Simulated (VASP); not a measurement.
# ScF3 (Pm-3m) in VASP: further runs

Runs on ScF3. Level: r2SCAN. Tasks: single point, relaxation of cell and atoms.

Everything below comes from runs of VASP 6.6.1. Logs are shortened: lines on timing, memory, paths and dates and some standing lists are left out, and cuts for length are marked.

## Step 1: The cell of the first run

The structure is cubic, space group Pm-3m (No. 221). The conventional cell has a = 4.012 Å, b = 4.012 Å, c = 4.012 Å, α = 90.00°, β = 90.00°, γ = 90.00°. Sc (site symmetry m-3m) has 6 F at 2.01 Å within 2.7 Å. Within 2.7 Å of F (site symmetry 4/mmm) lie 2 Sc at 2.01 Å.

## Step 2: Single point, r2SCAN

File POSCAR:

```
ScF3
1.0
    4.0124500000      0.0000000000      0.0000000000
    0.0000000000      4.0124500000      0.0000000000
    0.0000000000      0.0000000000      4.0124500000
Sc F
1 3
Direct
    0.0000000000      0.0000000000      0.0000000000
    0.5000000000      0.0000000000      0.0000000000
    0.0000000000      0.5000000000      0.0000000000
    0.0000000000      0.0000000000      0.5000000000
```

File INCAR.step1:

```
SYSTEM = ScF3
PREC = Accurate ; ENCUT = 520
ISMEAR = 0 ; SIGMA = 0.1
LREAL = .False. ; LASPH = .True.
NELM = 100 ; NBANDS = 24
GGA = PE ; ALGO = Normal
EDIFF = 1E-4 ; LWAVE = .True.
LCHARG = .False.
```

File INCAR.step2:

```
SYSTEM = ScF3
PREC = Accurate ; ENCUT = 520
EDIFF = 1E-7 ; ISMEAR = 0
SIGMA = 0.1 ; LREAL = .False.
LASPH = .True. ; NELM = 100
ALGO = Normal ; ISIF = 2
LWAVE = .False. ; LCHARG = .True.
METAGGA = R2SCAN ; LMIXTAU = .True.
LELF = .True. ; LVHAR = .True.
NBANDS = 24 ; ISTART = 1
```

File KPOINTS:

```
Automatic mesh
0
Gamma
  4 4 4
  0 0 0
```

Potentials or basis: VASP PAW PBE potentials, release 64 (Sc_sv, F).

The run is started by

```
$ cat potpaw_PBE.64/Sc_sv/POTCAR potpaw_PBE.64/F/POTCAR > POTCAR
$ cp INCAR.step1 INCAR
$ mpirun -np 1 vasp_std > vasp.out
$ cp INCAR.step2 INCAR
$ mpirun -np 1 vasp_std > vasp.out
```

OUTCAR:

```text
SYSTEM = ScF3
   PREC = Accurate
   ENCUT = 520
   EDIFF = 1E-7
   ISMEAR = 0
   LREAL = .False.
   LASPH = .True.
   NELM = 100
   ISIF = 2
   METAGGA = R2SCAN
   ISTART = 1

 ion  position               nearest neighbor table
   1  0.000  0.000  0.000-   2 2.01   3 2.01   4 2.01   4 2.01   3 2.01   2 2.01
   2  0.500  0.000  0.000-   1 2.01   1 2.01
   3  0.000  0.500  0.000-   1 2.01   1 2.01
   4  0.000  0.000  0.500-   1 2.01   1 2.01

  LATTYP: Found a simple cubic cell.
 ALAT       =     4.0124500000

  Lattice vectors:

 A1 = (   4.0124500000,   0.0000000000,   0.0000000000)
 A2 = (   0.0000000000,   4.0124500000,   0.0000000000)
 A3 = (   0.0000000000,   0.0000000000,   4.0124500000)

Analysis of symmetry for initial positions (statically):
=====================================================================
 Subroutine PRICEL returns:
 Original cell was already a primitive cell.

 Routine SETGRP: Setting up the symmetry group for a
 simple cubic supercell.

 Subroutine GETGRP returns: Found 48 space group operations
 (whereof 48 operations were pure point group operations)
 out of a pool of 48 trial point group operations.

The static configuration has the point symmetry O_h .

Analysis of symmetry for dynamics (positions and initial velocities):
=====================================================================
 Subroutine PRICEL returns:
 Original cell was already a primitive cell.

 Routine SETGRP: Setting up the symmetry group for a
 simple cubic supercell.

 Subroutine GETGRP returns: Found 48 space group operations
 (whereof 48 operations were pure point group operations)
 out of a pool of 48 trial point group operations.

The dynamic configuration has the point symmetry O_h .

 Subroutine INISYM returns: Found 48 space group operations
 (whereof 48 operations are pure point group operations),
 and found     1 'primitive' translations

----------------------------------------------------------------------------------------

                                     Primitive cell

  volume of cell :      64.5995

  direct lattice vectors                    reciprocal lattice vectors
     4.012450000  0.000000000  0.000000000     0.249224289  0.000000000  0.000000000
     0.000000000  4.012450000  0.000000000     0.000000000  0.249224289  0.000000000
     0.000000000  0.000000000  4.012450000     0.000000000  0.000000000  0.249224289
[... 72 lines left out ...]
   NELM   =    100;   NELMIN=  2; NELMDL=  0     # of ELM steps
   EDIFF  = 0.1E-06   stopping-criterion for ELM
   LREAL  =      F    real-space projection
   EDIFFG = 0.1E-05   stopping-criterion for IOM
   NSW    =      0    number of steps for IOM
   IBRION =     -1    ionic relax: 0-MD 1-quasi-New 2-CG
   NFREE  =      0    steps in history (QN), initial steepest desc. (CG)
   ISIF   =      2    stress and relaxation
   ISYM   =      2    0-nonsym 1-usesym 2-fastsym
   POTIM  = 0.5000    time-step for ionic-motion
   TEBEG  =    0.0;   TEEND  =   0.0 temperature during run
   PSTRESS=    0.0 pullay stress
   NELECT =      32.0000    total number of electrons
   NUPDOWN=      -1.0000    fix difference up-down
   EMIN   =  10.00;   EMAX   =-10.00  energy-range for DOS
   EFERMI =   0.00;   METHOD = LEGACY
   ISMEAR =     0;   SIGMA  =   0.10  broadening in eV -4-tet -1-fermi 0-gaus
   EFERMI_NEDOS =   21; number of points for ismear=-14 and -15
   IALGO  =     38    algorithm
   IMIX   =      4    mixing-type and parameters
     AMIX     =   0.40;   BMIX     =  1.00
     AMIX_MAG =   1.60;   BMIX_MAG =  1.00
  volume/ion in A,a.u.               =      16.15       108.98
  Fermi-wavevector in a.u.,A,eV,Ry     =   1.295334  2.447827 22.829091  1.677891
  Thomas-Fermi vector in A             =   2.426861
   LORBIT       =      0    0 simple, 1 ext, 2 COOP (PROOUT), +10 PAW based schemes
   METAGGA = R2SCAN    functional components
   LHFCALC =     F    Hartree Fock is set to
   AEXX    =    0.0000 exact exchange contribution
   IVDW    =     0    specifies the selected vdW correction
   LEPSILON=     F    determine dielectric tensor
   LRPA    =     F    only Hartree local field effects (RPA)
 non-spin polarized calculation
 Gauss-broadening in eV      SIGMA  =   0.10
  energy-cutoff  :      520.00
  volume of cell :       64.60
 maximum number of plane-waves:      1763
 NGX is ok and might be reduce to    30
   NGX = 15   NGY = 15   NGZ = 15

 number of electron      31.9999963 magnetization

 Free energy of the ion-electron system (eV)
  ---------------------------------------------------
  ext. energy  EPLUGINS =         0.00000000
  ---------------------------------------------------
  free energy    TOTEN  =       -37.61733959 eV

  energy without entropy =      -37.61733959  energy(sigma->0) =      -37.61733959

 E-fermi :  -3.5967     XC(G=0):  -8.6567

 val. band max:       -4.0745796738   @ k =   0.5000   0.5000   0.5000
 cond. band min:       3.0133601677   @ k =   0.0000   0.0000   0.0000
 fundamental gap:      7.0879398416
 Fermi energy:        -3.5967450237

 k-point     1 :       0.0000    0.0000    0.0000
  band No.  band energies     occupation
      1     -51.6127      2.00000
      2     -29.3119      2.00000
      3     -29.3119      2.00000
      4     -29.3119      2.00000
      5     -25.2698      2.00000
      6     -25.0210      2.00000
[... 259 lines left out ...]
     23      12.1922      0.00000
     24      12.1924      0.00000

------------------------ aborting loop because EDIFF is reached ----------------------------------------

  FORCE on cell =-STRESS in cart. coord.  units (eV):
  Direction    XX          YY          ZZ          XY          YZ          ZX
  --------------------------------------------------------------------------------------
  -------------------------------------------------------------------------------------
  Total        0.9042682      0.9042682      0.9042682      0.0000000     -0.0000000      0.0000000
  in kB       22.4273995     22.4273995     22.4273995      0.0000000     -0.0000000      0.0000000
  external PRESSURE =      22.4273995 kB  Pullay stress =       0.0000000 kB

 VOLUME and BASIS-vectors are now :
 -----------------------------------------------------------------------------
  energy-cutoff  :      520.00
  volume of cell :       64.60
      direct lattice vectors                 reciprocal lattice vectors
     4.012450000  0.000000000  0.000000000     0.249224289  0.000000000  0.000000000
     0.000000000  4.012450000  0.000000000     0.000000000  0.249224289  0.000000000
     0.000000000  0.000000000  4.012450000     0.000000000  0.000000000  0.249224289

 POSITION                                       TOTAL-FORCE (eV/Angst)
 -----------------------------------------------------------------------------------
      0.00000      0.00000      0.00000         0.000000      0.000000      0.000000
      2.00623      0.00000      0.00000         0.000000      0.000000      0.000000
      0.00000      2.00623      0.00000         0.000000      0.000000      0.000000
      0.00000      0.00000      2.00623         0.000000      0.000000      0.000000
 -----------------------------------------------------------------------------------
    total drift:                                0.000000      0.000000      0.000000

  FREE ENERGIE OF THE ION-ELECTRON SYSTEM (eV)
  ---------------------------------------------------
  free  energy   TOTEN  =       -37.6173395915 eV

  energy  without entropy=      -37.6173395915  energy(sigma->0) =      -37.61733959
```

Wall time 74 s (1 thread of Intel Xeon 8259CL, shared host); peak memory 0.17 GiB.

Results:

- Free energy: -37.6173 eV
- Pressure: 2.2 GPa
- Band gap on the k mesh: 7.09 eV (least direct gap 7.61 eV)

Levels at points of the mesh, in eV from the valence-band top:
```csv
k point,band 12,band 13,band 14,band 15,band 16,band 17,band 18,band 19,band 20,band 21
"(0.00, 0.00, 0.00)",-0.58,-0.58,-0.52,-0.52,-0.52,7.09,7.09,7.09,8.60,8.71
"(0.50, 0.00, 0.00)",-1.12,-1.12,-0.70,-0.53,-0.53,7.13,7.96,7.96,8.74,10.05
"(0.50, 0.50, 0.00)",-1.10,-1.10,-0.93,-0.93,0.00,8.00,8.00,8.62,9.43,11.56
"(0.50, 0.50, 0.50)",-2.22,-2.22,0.00,0.00,0.00,8.67,8.67,8.67,11.57,11.57
```

Caveat: the PAW data sets were made with another functional, which shifts forces and pressure a little. r2SCAN opens gaps a little over a GGA but as a rule still falls short of measured ones.

## Step 3: Single point, r2SCAN

This run uses another cell than the first one, of 16.37 Å³/atom.

File POSCAR:

```
ScF3
1.0
    4.0303096659      0.0000000000      0.0000000000
    0.0000000000      4.0303096659      0.0000000000
    0.0000000000      0.0000000000      4.0303096659
Sc F
1 3
Direct
    0.0000000000      0.0000000000      0.0000000000
    0.5000000000      0.0000000000      0.0000000000
    0.0000000000      0.5000000000      0.0000000000
    0.0000000000      0.0000000000      0.5000000000
```

File INCAR.step1:

```
  ALGO = Normal
  EDIFF = 1E-4
  ENCUT = 520
  GGA = PE
  ISMEAR = 0
  LASPH = True
  LCHARG = False
  LREAL = False
  LWAVE = True
  NBANDS = 24
  NELM = 80
  PREC = Accurate
  SIGMA = 0.02
```

File INCAR.step2:

```
  ALGO = Normal
  EDIFF = 1E-7
  ENCUT = 520
  ISIF = 2
  ISMEAR = 0
  ISTART = 1
  LASPH = True
  LCHARG = True
  LELF = True
  LMIXTAU = True
  LREAL = False
  LVHAR = True
  LWAVE = False
  METAGGA = R2SCAN
  NBANDS = 24
  NELM = 80
  PREC = Accurate
  SIGMA = 0.02
```

File KPOINTS:

```
k-points
0
Gamma
  6 6 6
```

Potentials or basis: VASP PAW PBE potentials, release 64 (Sc_sv, F).

The run is started by

```
$ cat potpaw_PBE.64/Sc_sv/POTCAR potpaw_PBE.64/F/POTCAR > POTCAR
$ cp INCAR.step1 INCAR
$ mpirun -np 1 vasp_std > vasp.out
$ cp INCAR.step2 INCAR
$ mpirun -np 1 vasp_std > vasp.out
```

OUTCAR:

```text
EDIFF = 1E-7
   ENCUT = 520
   ISIF = 2
   ISMEAR = 0
   ISTART = 1
   LASPH = True
   LREAL = False
   METAGGA = R2SCAN
   NELM = 80
   PREC = Accurate

 ion  position               nearest neighbor table
   1  0.000  0.000  0.000-   2 2.02   3 2.02   4 2.02   4 2.02   3 2.02   2 2.02
   2  0.500  0.000  0.000-   1 2.02   1 2.02
   3  0.000  0.500  0.000-   1 2.02   1 2.02
   4  0.000  0.000  0.500-   1 2.02   1 2.02

  LATTYP: Found a simple cubic cell.
 ALAT       =     4.0303096659

  Lattice vectors:

 A1 = (   4.0303096659,   0.0000000000,   0.0000000000)
 A2 = (   0.0000000000,   4.0303096659,   0.0000000000)
 A3 = (   0.0000000000,   0.0000000000,   4.0303096659)

Analysis of symmetry for initial positions (statically):
=====================================================================
 Subroutine PRICEL returns:
 Original cell was already a primitive cell.

 Routine SETGRP: Setting up the symmetry group for a
 simple cubic supercell.

 Subroutine GETGRP returns: Found 48 space group operations
 (whereof 48 operations were pure point group operations)
 out of a pool of 48 trial point group operations.

The static configuration has the point symmetry O_h .

Analysis of symmetry for dynamics (positions and initial velocities):
=====================================================================
 Subroutine PRICEL returns:
 Original cell was already a primitive cell.

 Routine SETGRP: Setting up the symmetry group for a
 simple cubic supercell.

 Subroutine GETGRP returns: Found 48 space group operations
 (whereof 48 operations were pure point group operations)
 out of a pool of 48 trial point group operations.

The dynamic configuration has the point symmetry O_h .

 Subroutine INISYM returns: Found 48 space group operations
 (whereof 48 operations are pure point group operations),
 and found     1 'primitive' translations

[... 110 lines left out ...]
   IALGO  =     38    algorithm
   IMIX   =      4    mixing-type and parameters
     AMIX     =   0.40;   BMIX     =  1.00
     AMIX_MAG =   1.60;   BMIX_MAG =  1.00
  volume/ion in A,a.u.               =      16.37       110.45
  Fermi-wavevector in a.u.,A,eV,Ry     =   1.289594  2.436980 22.627213  1.663053
  Thomas-Fermi vector in A             =   2.421477
   LORBIT       =      0    0 simple, 1 ext, 2 COOP (PROOUT), +10 PAW based schemes
   METAGGA = R2SCAN    functional components
   LHFCALC =     F    Hartree Fock is set to
   AEXX    =    0.0000 exact exchange contribution
   IVDW    =     0    specifies the selected vdW correction
   LEPSILON=     F    determine dielectric tensor
   LRPA    =     F    only Hartree local field effects (RPA)
 non-spin polarized calculation
 Gauss-broadening in eV      SIGMA  =   0.02
  energy-cutoff  :      520.00
  volume of cell :       65.47
 maximum number of plane-waves:      1791
 NGX is ok and might be reduce to    30
   NGX = 15   NGY = 15   NGZ = 15

 number of electron      31.9999960 magnetization

 Free energy of the ion-electron system (eV)
  ---------------------------------------------------
  ext. energy  EPLUGINS =         0.00000000
  ---------------------------------------------------
  free energy    TOTEN  =       -37.62872064 eV

  energy without entropy =      -37.62872064  energy(sigma->0) =      -37.62872064

 E-fermi :  -3.9525     XC(G=0):  -8.5931

 val. band max:       -4.1323209890   @ k =   0.5000   0.5000   0.5000
 cond. band min:       2.8826008882   @ k =   0.0000   0.0000   0.0000
 fundamental gap:      7.0149218772
 Fermi energy:        -3.9524965118

 k-point     1 :       0.0000    0.0000    0.0000
  band No.  band energies     occupation
      1     -51.7668      2.00000
      2     -29.4537      2.00000
      3     -29.4537      2.00000
      4     -29.4537      2.00000
      5     -25.3035      2.00000
      6     -25.0547      2.00000
[... 529 lines left out ...]
     23      12.0486      0.00000
     24      12.0653      0.00000

------------------------ aborting loop because EDIFF is reached ----------------------------------------

  FORCE on cell =-STRESS in cart. coord.  units (eV):
  Direction    XX          YY          ZZ          XY          YZ          ZX
  --------------------------------------------------------------------------------------
  -------------------------------------------------------------------------------------
  Total        0.3423790      0.3423790      0.3423790      0.0000000     -0.0000000      0.0000000
  in kB        8.3791983      8.3791983      8.3791983      0.0000000     -0.0000000      0.0000000
  external PRESSURE =       8.3791983 kB  Pullay stress =       0.0000000 kB

 VOLUME and BASIS-vectors are now :
 -----------------------------------------------------------------------------
  energy-cutoff  :      520.00
  volume of cell :       65.47
      direct lattice vectors                 reciprocal lattice vectors
     4.030309666  0.000000000  0.000000000     0.248119892  0.000000000  0.000000000
     0.000000000  4.030309666  0.000000000     0.000000000  0.248119892  0.000000000
     0.000000000  0.000000000  4.030309666     0.000000000  0.000000000  0.248119892

 POSITION                                       TOTAL-FORCE (eV/Angst)
 -----------------------------------------------------------------------------------
      0.00000      0.00000      0.00000         0.000000      0.000000      0.000000
      2.01515      0.00000      0.00000         0.000000      0.000000      0.000000
      0.00000      2.01515      0.00000         0.000000      0.000000      0.000000
      0.00000      0.00000      2.01515         0.000000      0.000000      0.000000
 -----------------------------------------------------------------------------------
    total drift:                                0.000000      0.000000      0.000000

  FREE ENERGIE OF THE ION-ELECTRON SYSTEM (eV)
  ---------------------------------------------------
  free  energy   TOTEN  =       -37.6287206361 eV

  energy  without entropy=      -37.6287206361  energy(sigma->0) =      -37.62872064
```

It took 2.2 min on 1 thread of Intel Xeon 8259CL, shared host; peak memory 0.18 GiB.

What came out:

| Property | Result |
| --- | --- |
| Free energy | -37.6287 eV |
| Pressure | 0.8 GPa |
| Band gap on the k mesh | 7.01 eV (least direct gap 7.53 eV) |

Caveat: the PAW data sets were made with another functional, which shifts forces and pressure a little.

## Step 4: Relaxation of cell and atoms, r2SCAN

File POSCAR:

```
ScF3
1.0
    4.0124500000      0.0000000000      0.0000000000
    0.0000000000      4.0124500000      0.0000000000
    0.0000000000      0.0000000000      4.0124500000
Sc F
1 3
Direct
    0.0000000000      0.0000000000      0.0000000000
    0.5000000000      0.0000000000      0.0000000000
    0.0000000000      0.5000000000      0.0000000000
    0.0000000000      0.0000000000      0.5000000000
```

File INCAR.step1:

```
PREC = Accurate
ENCUT = 600
ISMEAR = 0
SIGMA = 0.02
LREAL = F
LASPH = T
NELM = 80
GGA = PE
ALGO = Normal
EDIFF = 1E-4
LWAVE = T
LCHARG = F
```

File INCAR.step2:

```
PREC = Accurate
ENCUT = 600
EDIFF = 1E-7
ISMEAR = 0
SIGMA = 0.02
LREAL = F
LASPH = T
NELM = 80
ALGO = Normal
ISIF = 3
LWAVE = F
LCHARG = F
METAGGA = R2SCAN
LMIXTAU = T
IBRION = 2
NSW = 100
EDIFFG = -0.01
ISTART = 1
```

File KPOINTS:

```
Automatic mesh
0
Gamma
  6 6 6
```

The run is started by

```
$ cat potpaw_PBE.64/Sc_sv/POTCAR potpaw_PBE.64/F/POTCAR > POTCAR
$ cp INCAR.step1 INCAR
$ mpirun -np 1 vasp_std > vasp.out
$ cp INCAR.step2 INCAR
$ mpirun -np 1 vasp_std > vasp.out
```

It took 3.9 min on 1 thread of Intel Xeon 8259CL, shared host; peak memory 0.21 GiB.

Results (log left out):

```yaml
Free_energy: -37.6363 eV
Relaxed_volume: 16.50 Å³/atom
Relaxed_cell: a = 4.041 Å, b = 4.041 Å, c = 4.041 Å, α = 90.00°, β = 90.00°, γ = 90.00°
Space_group_after_relaxing_to_0.1_Å: Pm-3m (No. 221)
Energy_gained_by_relaxing: 2.3 meV/atom
Ionic_steps: 3
Pressure_after_relaxing: 0.0 GPa
Band_gap_on_the_k_mesh: 6.97 eV (least direct gap 7.49 eV)
```

The path:
```csv
step,energy change (eV),largest force (eV/Å),pressure (GPa),volume (Å³)
1,0.0000,0.0000,2.13,64.60
2,-0.0071,0.0000,-0.96,66.63
3,-0.0091,0.0000,-0.02,65.98
```

Final structure:
```
Sc F
1.0
     4.04087    0.00000    0.00000
     0.00000    4.04087    0.00000
     0.00000    0.00000    4.04087
Sc F
1 3
Direct
  0.00000 0.00000 0.00000
  0.50000 0.00000 0.00000
  0.00000 0.50000 0.00000
  0.00000 0.00000 0.50000
```

Levels at points of the mesh, in eV from the valence-band top:
```
           k point  band 12  band 13  band 14  band 15  band 16  band 17  band 18  band 19  band 20
(0.00, 0.00, 0.00)    -0.56    -0.56    -0.52    -0.52    -0.52     6.97     6.97     6.97     8.52
(0.50, 0.00, 0.00)    -1.08    -1.08    -0.67    -0.52    -0.52     7.01     7.81     7.81     8.54
(0.50, 0.50, 0.00)    -1.06    -1.06    -0.90    -0.90     0.00     7.84     7.84     8.44     9.20
(0.50, 0.50, 0.50)    -2.14    -2.14     0.00     0.00     0.00     8.49     8.49     8.49    11.29
```

Caveat: the PAW data sets were made with another functional, which shifts forces and pressure a little.

## Step 5: The runs side by side

```tsv
task	cell	k mesh	cutoff (eV)	smearing	gap on the mesh (eV)	pressure (GPa)
single point	a = 4.012 Å, 4 atoms	4 × 4 × 4	520	gaussian 0.1 eV	7.09	2.2
single point	a = 4.030 Å, 4 atoms	6 × 6 × 6	520	gaussian 0.02 eV	7.01	0.8
relaxation of cell and atoms	relaxed from a = 4.012 Å, 4 atoms	6 × 6 × 6	600	gaussian 0.02 eV	6.97	0.0
```

Alike in all rows: level r2SCAN; potentials or basis VASP PAW PBE potentials, release 64 (Sc_sv, F); no spin polarisation.

Caveats: the PAW data sets were made with another functional, which shifts forces and pressure a little.

Total energies depend on the potentials used, so only differences within one code and one set of settings carry meaning.
